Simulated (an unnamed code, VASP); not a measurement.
**Cross-check of Mn4N between VASP and the unnamed code**

One calculation is typed for both programs; each brings its own data sets. How far apart do they land? The cell is taken from a series of runs on this material, whose earlier steps may have relaxed, scaled, displaced or heated it; both programs get it as it stands.

Calculated with the unnamed code; plane waves, with VASP 6.6.1 beside it; PBEsol, DFT+U.

In doubt: warnings of the run leave room for a lower electronic state (step 3), so energies may not be the lowest and differences between runs may mislead.

## Step 1: The starting structure

The structure is cubic, space group Pm-3m (No. 221). Conventional cell: a = 3.985 Å, b = 3.985 Å, c = 3.985 Å, α = 90.00°, β = 90.00°, γ = 90.00°. Nearest to Mn lie 12 Mn at 2.82 Å. Nearest to Mn lie 2 N at 1.99 Å. Nearest to N lie 6 Mn at 1.99 Å. Farther neighbours and most contacts between anions are not listed.

Coordinates:

```cif
data_structure
_symmetry_space_group_name_H-M 'P 1'
_symmetry_Int_Tables_number 1
_cell_length_a 3.9850
_cell_length_b 3.9850
_cell_length_c 3.9850
_cell_angle_alpha 90.000
_cell_angle_beta 90.000
_cell_angle_gamma 90.000
_cell_volume 63.28
loop_
_atom_site_label
_atom_site_type_symbol
_atom_site_fract_x
_atom_site_fract_y
_atom_site_fract_z
_atom_site_occupancy
Mn1 Mn 0.00000 0.00000 0.00000 1
Mn2 Mn 0.50000 0.50000 0.00000 1
Mn3 Mn 0.50000 0.00000 0.50000 1
Mn4 Mn 0.00000 0.50000 0.50000 1
N5 N 0.50000 0.50000 0.50000 1
```

## Step 2: VASP: relaxation of cell and atoms, PBEsol, DFT+U

The relaxed volume is the usual yardstick between codes: in a stiff, nearly cubic crystal its relative difference is about their pressure difference at one cell divided by the bulk modulus.

Lines of VASP's logs that name or quote its potential files are left out.

Input file INCAR:

```
SYSTEM = Mn4N
  PREC = Accurate
  ENCUT = 600
  EDIFF = 1E-6
  ISMEAR = 0
  SIGMA = 0.1
  LREAL = .FALSE.
  LASPH = .TRUE.
  NELM = 150
  ALGO = Normal
  ISIF = 3
  LWAVE = .FALSE.
  LCHARG = .FALSE.
  ISPIN = 2
  MAGMOM = 4 4 4 4 0
  LORBIT = 11
  LMAXMIX = 4
  LDAU = .TRUE.
  LDAUTYPE = 2
  LDAUL = 2 -1
  LDAUU = 3.9 0
  LDAUJ = 0 0
  LDAUPRINT = 1
  GGA = PS
  IBRION = 2
  NSW = 80
  EDIFFG = -0.005
```

Input file POSCAR:

```
Mn4N
1.0
    3.9850131233      0.0000000000      0.0000000000
    0.0000000000      3.9850131233      0.0000000000
    0.0000000000      0.0000000000      3.9850131233
Mn N
4 1
Direct
    0.0000000000      0.0000000000      0.0000000000
    0.5000000000      0.5000000000      0.0000000000
    0.5000000000      0.0000000000      0.5000000000
    0.0000000000      0.5000000000      0.5000000000
    0.5000000000      0.5000000000      0.5000000000
```

Input file KPOINTS:

```
regular mesh
0
G
  8 8 8
  0 0 0
```

PAW data sets: Mn_pv and N (PBE family, release 64).

Started as:

```console
$ mpirun -np 1 vasp_std > vasp.out
```

Numbers of over 12 decimals in the logs are rounded to 6 here.

Output:

```text
[banner, memory and clock lines left out]
POSCAR found type information on POSCAR MnN
 POSCAR found :  2 types and       5 ions
|                                                                             |
|                                                                             |
|     You enforced a specific xc type in the INCAR file but a different       |
|     [... a line on the potential file left out ...]
|     I HOPE YOU KNOW WHAT YOU ARE DOING!                                     |
|                                                                             |

 LDA part: xc-table for (Slater+PW92), standard interpolation
 POSCAR, INCAR and KPOINTS ok, starting setup
 FFT: planning ... GRIDC
 FFT: planning ... GRID_SOFT
 FFT: planning ... GRID
 WAVECAR not read
 entering main loop
N       E                     dE             d eps       ncg     rms          rms(c)
DAV:   1     0.775081391409E+03    0.77508E+03   -0.34549E+04  5992   0.193E+03
DAV:   2     0.233421893947E+02   -0.75174E+03   -0.71054E+03  5888   0.552E+02
DAV:   3    -0.367274375711E+02   -0.60070E+02   -0.58022E+02  6372   0.165E+02
DAV:   4    -0.386899455436E+02   -0.19625E+01   -0.19488E+01  6232   0.291E+01
DAV:   5    -0.387158601768E+02   -0.25915E-01   -0.25907E-01  6284   0.374E+00    0.272E+01
DAV:   6    -0.368326858726E+02    0.18832E+01   -0.36350E+01  7246   0.510E+01    0.190E+01
DAV:   7    -0.372225107854E+02   -0.38982E+00   -0.48406E+00  6052   0.213E+01    0.109E+01
DAV:   8    -0.372623603347E+02   -0.39850E-01   -0.85699E-01  6686   0.907E+00    0.688E+00
DAV:   9    -0.372298314230E+02    0.32529E-01   -0.11056E-01  6486   0.409E+00    0.304E+00
DAV:  10    -0.372315152778E+02   -0.16839E-02   -0.19740E-02  6814   0.121E+00    0.726E-01
DAV:  11    -0.372317662025E+02   -0.25092E-03   -0.75090E-03  6528   0.895E-01    0.175E-01
DAV:  12    -0.372318983913E+02   -0.13219E-03   -0.21311E-03  6310   0.456E-01    0.136E-01
DAV:  13    -0.372319545059E+02   -0.56115E-04   -0.15840E-04  6120   0.178E-01    0.484E-02
DAV:  14    -0.372319713044E+02   -0.16799E-04   -0.69736E-05  6536   0.721E-02    0.296E-02
DAV:  15    -0.372319840507E+02   -0.12746E-04   -0.29079E-05  6478   0.418E-02    0.112E-02
DAV:  16    -0.372319846870E+02   -0.63631E-06   -0.43371E-06  5562   0.166E-02
   1 F= -.37231985E+02 E0= -.37220783E+02  d E =-.372320E+02  mag=    15.3267
[...]
2 F= -.37361968E+02 E0= -.37352070E+02  d E =-.129983E+00  mag=    15.7392
[...]
3 F= -.37384958E+02 E0= -.37375252E+02  d E =-.152974E+00  mag=    15.5611
[...]
4 F= -.37385264E+02 E0= -.37375657E+02  d E =-.153279E+00  mag=    15.5494
       N       E                     dE             d eps       ncg     rms          rms(c)
DAV:   1    -0.373891066891E+02   -0.38422E-02   -0.58640E-02  5950   0.233E+00    0.578E-01
DAV:   2    -0.373853124311E+02    0.37943E-02   -0.15240E-02  5958   0.120E+00    0.505E-01
DAV:   3    -0.373852959761E+02    0.16455E-04   -0.98257E-04  6418   0.492E-01    0.143E-01
DAV:   4    -0.373852687010E+02    0.27275E-04   -0.17714E-04  6200   0.124E-01    0.704E-02
DAV:   5    -0.373852537872E+02    0.14914E-04   -0.14935E-05  6378   0.306E-02    0.352E-02
DAV:   6    -0.373852453678E+02    0.84194E-05   -0.16147E-05  6318   0.324E-02    0.913E-03
DAV:   7    -0.373852447196E+02    0.64818E-06   -0.28791E-06  5444   0.227E-02
   5 F= -.37385245E+02 E0= -.37375706E+02  d E =-.153260E+00  mag=    15.5433
[... lines that VASP prints between these steps are left out, but for these:]
 ZBRENT: interpolating
 ZBRENT: interpolating
 reached required accuracy - stopping structural energy minimisation
```

From OUTCAR (step 2):

```text
 ion  position               nearest neighbor table
   1  0.000  0.000  0.000-   2 2.82   3 2.82   4 2.82   3 2.82   4 2.82   2 2.82   4 2.82   4 2.82
                             2 2.82   3 2.82   3 2.82   2 2.82
   2  0.500  0.500  0.000-   5 1.99   5 1.99   4 2.82   1 2.82   3 2.82   4 2.82   3 2.82   1 2.82
                             3 2.82   3 2.82   1 2.82   4 2.82   4 2.82   1 2.82
   3  0.500  0.000  0.500-   5 1.99   5 1.99   4 2.82   1 2.82   1 2.82   2 2.82   2 2.82   4 2.82
                             2 2.82   2 2.82   1 2.82   4 2.82   1 2.82   4 2.82
   4  0.000  0.500  0.500-   5 1.99   5 1.99   3 2.82   1 2.82   1 2.82   2 2.82   1 2.82   3 2.82
                             1 2.82   2 2.82   3 2.82   2 2.82   2 2.82   3 2.82
   5  0.500  0.500  0.500-   2 1.99   3 1.99   4 1.99   2 1.99   3 1.99   4 1.99

The overall configuration has the point symmetry O_h .

----------------------------------------------------------------------------------------

  volume of cell :      63.2833

  direct lattice vectors                    reciprocal lattice vectors
     3.985013123  0.000000000  0.000000000     0.250940202  0.000000000  0.000000000
     0.000000000  3.985013123  0.000000000     0.000000000  0.250940202  0.000000000
     0.000000000  0.000000000  3.985013123     0.000000000  0.000000000  0.250940202

[...]
13      -8.2770      1.00000
     14       1.3834      1.00000
     15       1.8999      1.00000
     16       2.4803      1.00000
     17       3.6773      1.00000
     18       6.1667      1.00000
     19       6.2347      1.00000
     20       7.2656      1.00000
     21       7.6025      0.80088
     22       7.7037      0.27908
     23       8.6442      0.00000
     24       8.9018      0.00000
     25       9.2469      0.00000
     26       9.8026      0.00000
     27       9.8399      0.00000
     28       9.8774      0.00000
     29      10.6346      0.00000
     30      10.6549      0.00000
     31      10.7304      0.00000
     32      11.3490      0.00000
     33      11.4167      0.00000
     34      11.5037      0.00000
     35      11.6272      0.00000
     36      11.7308      0.00000
     37      12.3336      0.00000
     38      12.5206      0.00000
     39      12.6515      0.00000
     40      13.6628      0.00000

 k-point    21 :       0.3750    0.2500    0.1250
  band No.  band energies     occupation
      1     -38.6155      1.00000
      2     -38.5449      1.00000
      3     -38.5164      1.00000
      4     -38.3665      1.00000
      5     -38.3538      1.00000
      6     -38.3451      1.00000
      7     -38.3115      1.00000
      8     -38.3091      1.00000
      9     -38.2918      1.00000
     10     -38.1796      1.00000
     11     -38.1695      1.00000
     12     -38.1652      1.00000
     13      -8.1515      1.00000
     14       1.0803      1.00000
     15       1.8051      1.00000
     16       2.4650      1.00000
     17       4.0183      1.00000
     18       5.6357      1.00000
     19       6.4259      1.00000
     20       7.3276      1.00000
     21       7.7720      0.06037
     22       7.9262      0.00009
     23       8.3903      0.00000
     24       8.5846      0.00000
     25       9.1892      0.00000
     26       9.7677      0.00000
     27       9.9342      0.00000
     28      10.0252      0.00000
     29      10.3735      0.00000
     30      10.5920      0.00000
     31      10.8382      0.00000
     32      11.2046      0.00000
     33      11.3041      0.00000
     34      11.3719      0.00000
     35      11.5995      0.00000
     36      11.6222      0.00000
     37      12.3369      0.00000
     38      12.5688      0.00000
     39      13.0834      0.00000
     40      14.2340      0.00000

 k-point    22 :       0.5000    0.2500    0.1250
  band No.  band energies     occupation
      1     -38.6184      1.00000
      2     -38.5436      1.00000
      3     -38.5112      1.00000
      4     -38.3697      1.00000
      5     -38.3559      1.00000
      6     -38.3459      1.00000
      7     -38.3121      1.00000
      8     -38.3082      1.00000
      9     -38.2895      1.00000
     10     -38.1758      1.00000
     11     -38.1728      1.00000
     12     -38.1669      1.00000
     13      -8.0973      1.00000
     14       0.8972      1.00000
     15       1.8340      1.00000
     16       2.4615      1.00000
     17       4.3242      1.00000
     18       5.1992      1.00000
     19       6.5339      1.00000
     20       7.3627      0.99999
     21       7.9373      0.00005
     22       8.1795      0.00000
     23       8.2211      0.00000
     24       8.2731      0.00000
     25       9.2269      0.00000
     26       9.7081      0.00000
     27      10.0182      0.00000
     28      10.0267      0.00000
     29      10.2392      0.00000
     30      10.6567      0.00000
     31      10.8593      0.00000
     32      11.0856      0.00000
     33      11.2659      0.00000
     34      11.4082      0.00000
     35      11.4101      0.00000
     36      11.6082      0.00000
     37      12.4154      0.00000
     38      12.5544      0.00000
     39      13.2730      0.00000
     40      14.5347      0.00000

 k-point    23 :       0.3750    0.3750    0.1250
  band No.  band energies     occupation
      1     -38.6277      1.00000
      2     -38.5413      1.00000
      3     -38.5019      1.00000
      4     -38.3763      1.00000
      5     -38.3580      1.00000
      6     -38.3541      1.00000
      7     -38.3092      1.00000
      8     -38.3087      1.00000
      9     -38.2816      1.00000
     10     -38.1783      1.00000
     11     -38.1692      1.00000
     12     -38.1646      1.00000
     13      -8.0267      1.00000
     14       1.1672      1.00000
     15       1.3037      1.00000
     16       2.4428      1.00000
     17       4.2496      1.00000
     18       5.8855      1.00000
     19       6.0449      1.00000
     20       7.4589      0.99798
     21       7.7519      0.10254
     22       7.8273      0.00982
     23       8.2110      0.00000
     24       8.5291      0.00000
     25       9.1951      0.00000
     26       9.5823      0.00000
     27       9.9953      0.00000
     28      10.1783      0.00000
     29      10.3068      0.00000
     30      10.5694      0.00000
     31      10.9941      0.00000
     32      11.0246      0.00000
     33      11.2081      0.00000
     34      11.4490      0.00000
     35      11.5326      0.00000
     36      11.7729      0.00000
     37      12.0917      0.00000
     38      13.0026      0.00000
     39      13.0884      0.00000
     40      14.0518      0.00000

 [... further k-points ...]

 [bands above 40 left out]

------------------------ aborting loop because EDIFF is reached ----------------------------------------

  FORCE on cell =-STRESS in cart. coord.  units (eV):
  Direction    XX          YY          ZZ          XY          YZ          ZX
  --------------------------------------------------------------------------------------
  augment   391.99268   391.99268   391.99268     0.00000     0.00000     0.00000
  -------------------------------------------------------------------------------------
  Total        0.0244182      0.0244182      0.0244182     -0.0000000     -0.0000000      0.0000000
  in kB        0.5735263      0.5735263      0.5735263     -0.0000000     -0.0000000      0.0000000
  external PRESSURE =       0.5735263 kB  Pullay stress =       0.0000000 kB

 VOLUME and BASIS-vectors are now :
 -----------------------------------------------------------------------------
  energy-cutoff  :      600.00
  volume of cell :       68.21
      direct lattice vectors                 reciprocal lattice vectors
     4.085925636  0.000000000  0.000000000     0.244742584 -0.000000000  0.000000000
     0.000000000  4.085925636  0.000000000    -0.000000000  0.244742584 -0.000000000
    -0.000000000  0.000000000  4.085925636    -0.000000000 -0.000000000  0.244742584

 POSITION                                       TOTAL-FORCE (eV/Angst)
 -----------------------------------------------------------------------------------
      0.00000      0.00000      0.00000         0.000000      0.000000      0.000000
      2.04296      2.04296      0.00000         0.000000      0.000000      0.000000
      2.04296      0.00000      2.04296         0.000000      0.000000      0.000000
     -0.00000      2.04296      2.04296        -0.000000      0.000000      0.000000
      2.04296      2.04296      2.04296         0.000000      0.000000      0.000000
 -----------------------------------------------------------------------------------
    total drift:                                0.000000     -0.000000     -0.000000

  FREE ENERGIE OF THE ION-ELECTRON SYSTEM (eV)
  ---------------------------------------------------
  free  energy   TOTEN  =       -37.3852447196 eV

  energy  without entropy=      -37.3661672609  energy(sigma->0) =      -37.37570599

 reached required accuracy - stopping structural energy minimisation

 total charge
# of ion       s       p       d       tot
------------------------------------------
    1        0.316   6.226   4.890  11.432
    2        0.302   6.268   5.001  11.571
    3        0.302   6.268   5.001  11.571
    4        0.302   6.268   5.001  11.571
    5        1.223   2.468   0.000   3.691
--------------------------------------------------
tot          2.443  27.498  19.894  49.836

 magnetization (x)
# of ion       s       p       d       tot
------------------------------------------
    1       -0.022  -0.047   4.223   4.154
    2        0.003   0.004   3.817   3.824
    3        0.003   0.004   3.817   3.824
    4        0.003   0.004   3.817   3.824
    5       -0.028  -0.147   0.000  -0.175
--------------------------------------------------
tot         -0.039  -0.181  15.673  15.453

[... 1 further part left out ...]
```

The magnetic state follows from one typed start and may not be the lowest.

(Part 1 of 2 ends here.)

[Lines on the potential files, build, host, timing and source positions are cut from VASP's logs without a mark.]

[Logs are printed without paths, hosts, clocks, repeated set-up lines and the standing remarks that a program may print on its own settings, such as how far it seeks lower states.]

[Hosts, paths, dates, database ids (printed as entryN), source tags and the programs' standing remarks are cut or masked in the printed files.]

[VASP runs that did not converge can be left out without a line of their own.]
